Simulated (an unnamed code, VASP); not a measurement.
Pd3F in VASP and in the unnamed code

```
Pd F
1.0
     2.78759    0.00000    0.00000
    -1.39380    2.41413    0.00000
     0.00000    0.00000   20.05212
Pd F
3 1
Direct
  0.66667 0.33333 0.19948
  0.33333 0.66667 0.31299
  0.00000 0.00000 0.42649
  0.00000 0.50000 0.50280
```

Alike in both runs: functional PBE; k mesh 12 × 12 × 1; occupations gaussian, width 0.1 eV; no spin polarisation.

The unnamed code relaxed the structure, and its values are those at the end. VASP's run is a single point on that final structure, the one shown.

```csv
,VASP,unnamed code
version,VASP 6.6.1,unnamed code
potentials or method,"VASP PAW PBE potentials, release 64 (Pd, F)","scalar-relativistic, plane waves, PAW"
plane-wave cutoff (eV),520,420
valence electrons in the cell,37,61
```

```tsv
	VASP	unnamed code	unnamed code less VASP
gap on the k mesh at the Fermi level (eV)	none	none	-
rms of the force components (eV/Å)	0.203	0.198	-0.0046
work function, face that differs most (eV)	5.14	5.24	+0.092
```

A gap of «none» marks a metal or a gap that the smearing closes. With one functional, cell and mesh, what is left measures potentials, basis and numerics. The two sets of potentials don't hold the same shells in valence.

Caveats: an odd number of electrons without spin polarisation forces a metal; a magnetic or distorted state may lie lower.

Cost of the runs:

|  | VASP | unnamed code |
| --- | --- | --- |
| wall time | not given | 111 s |
| run on | 1 core | 1 thread |
| processor | Intel Xeon Platinum 8488C (Sapphire Rapids) | Arm Neoverse V1 |
| launch command | `mpirun -np 1 vasp_std > vasp.out` | `dft run input.yaml --threads 1 --pin off --max-ram 3072MiB --backend cpu --events-out ev --progress --plain --runs-dir out` |

Each time is that of a single run on a host shared with other jobs, which can slow it. The unnamed code's time covers its whole relaxation, of 5 steps. The unnamed code was a development build.
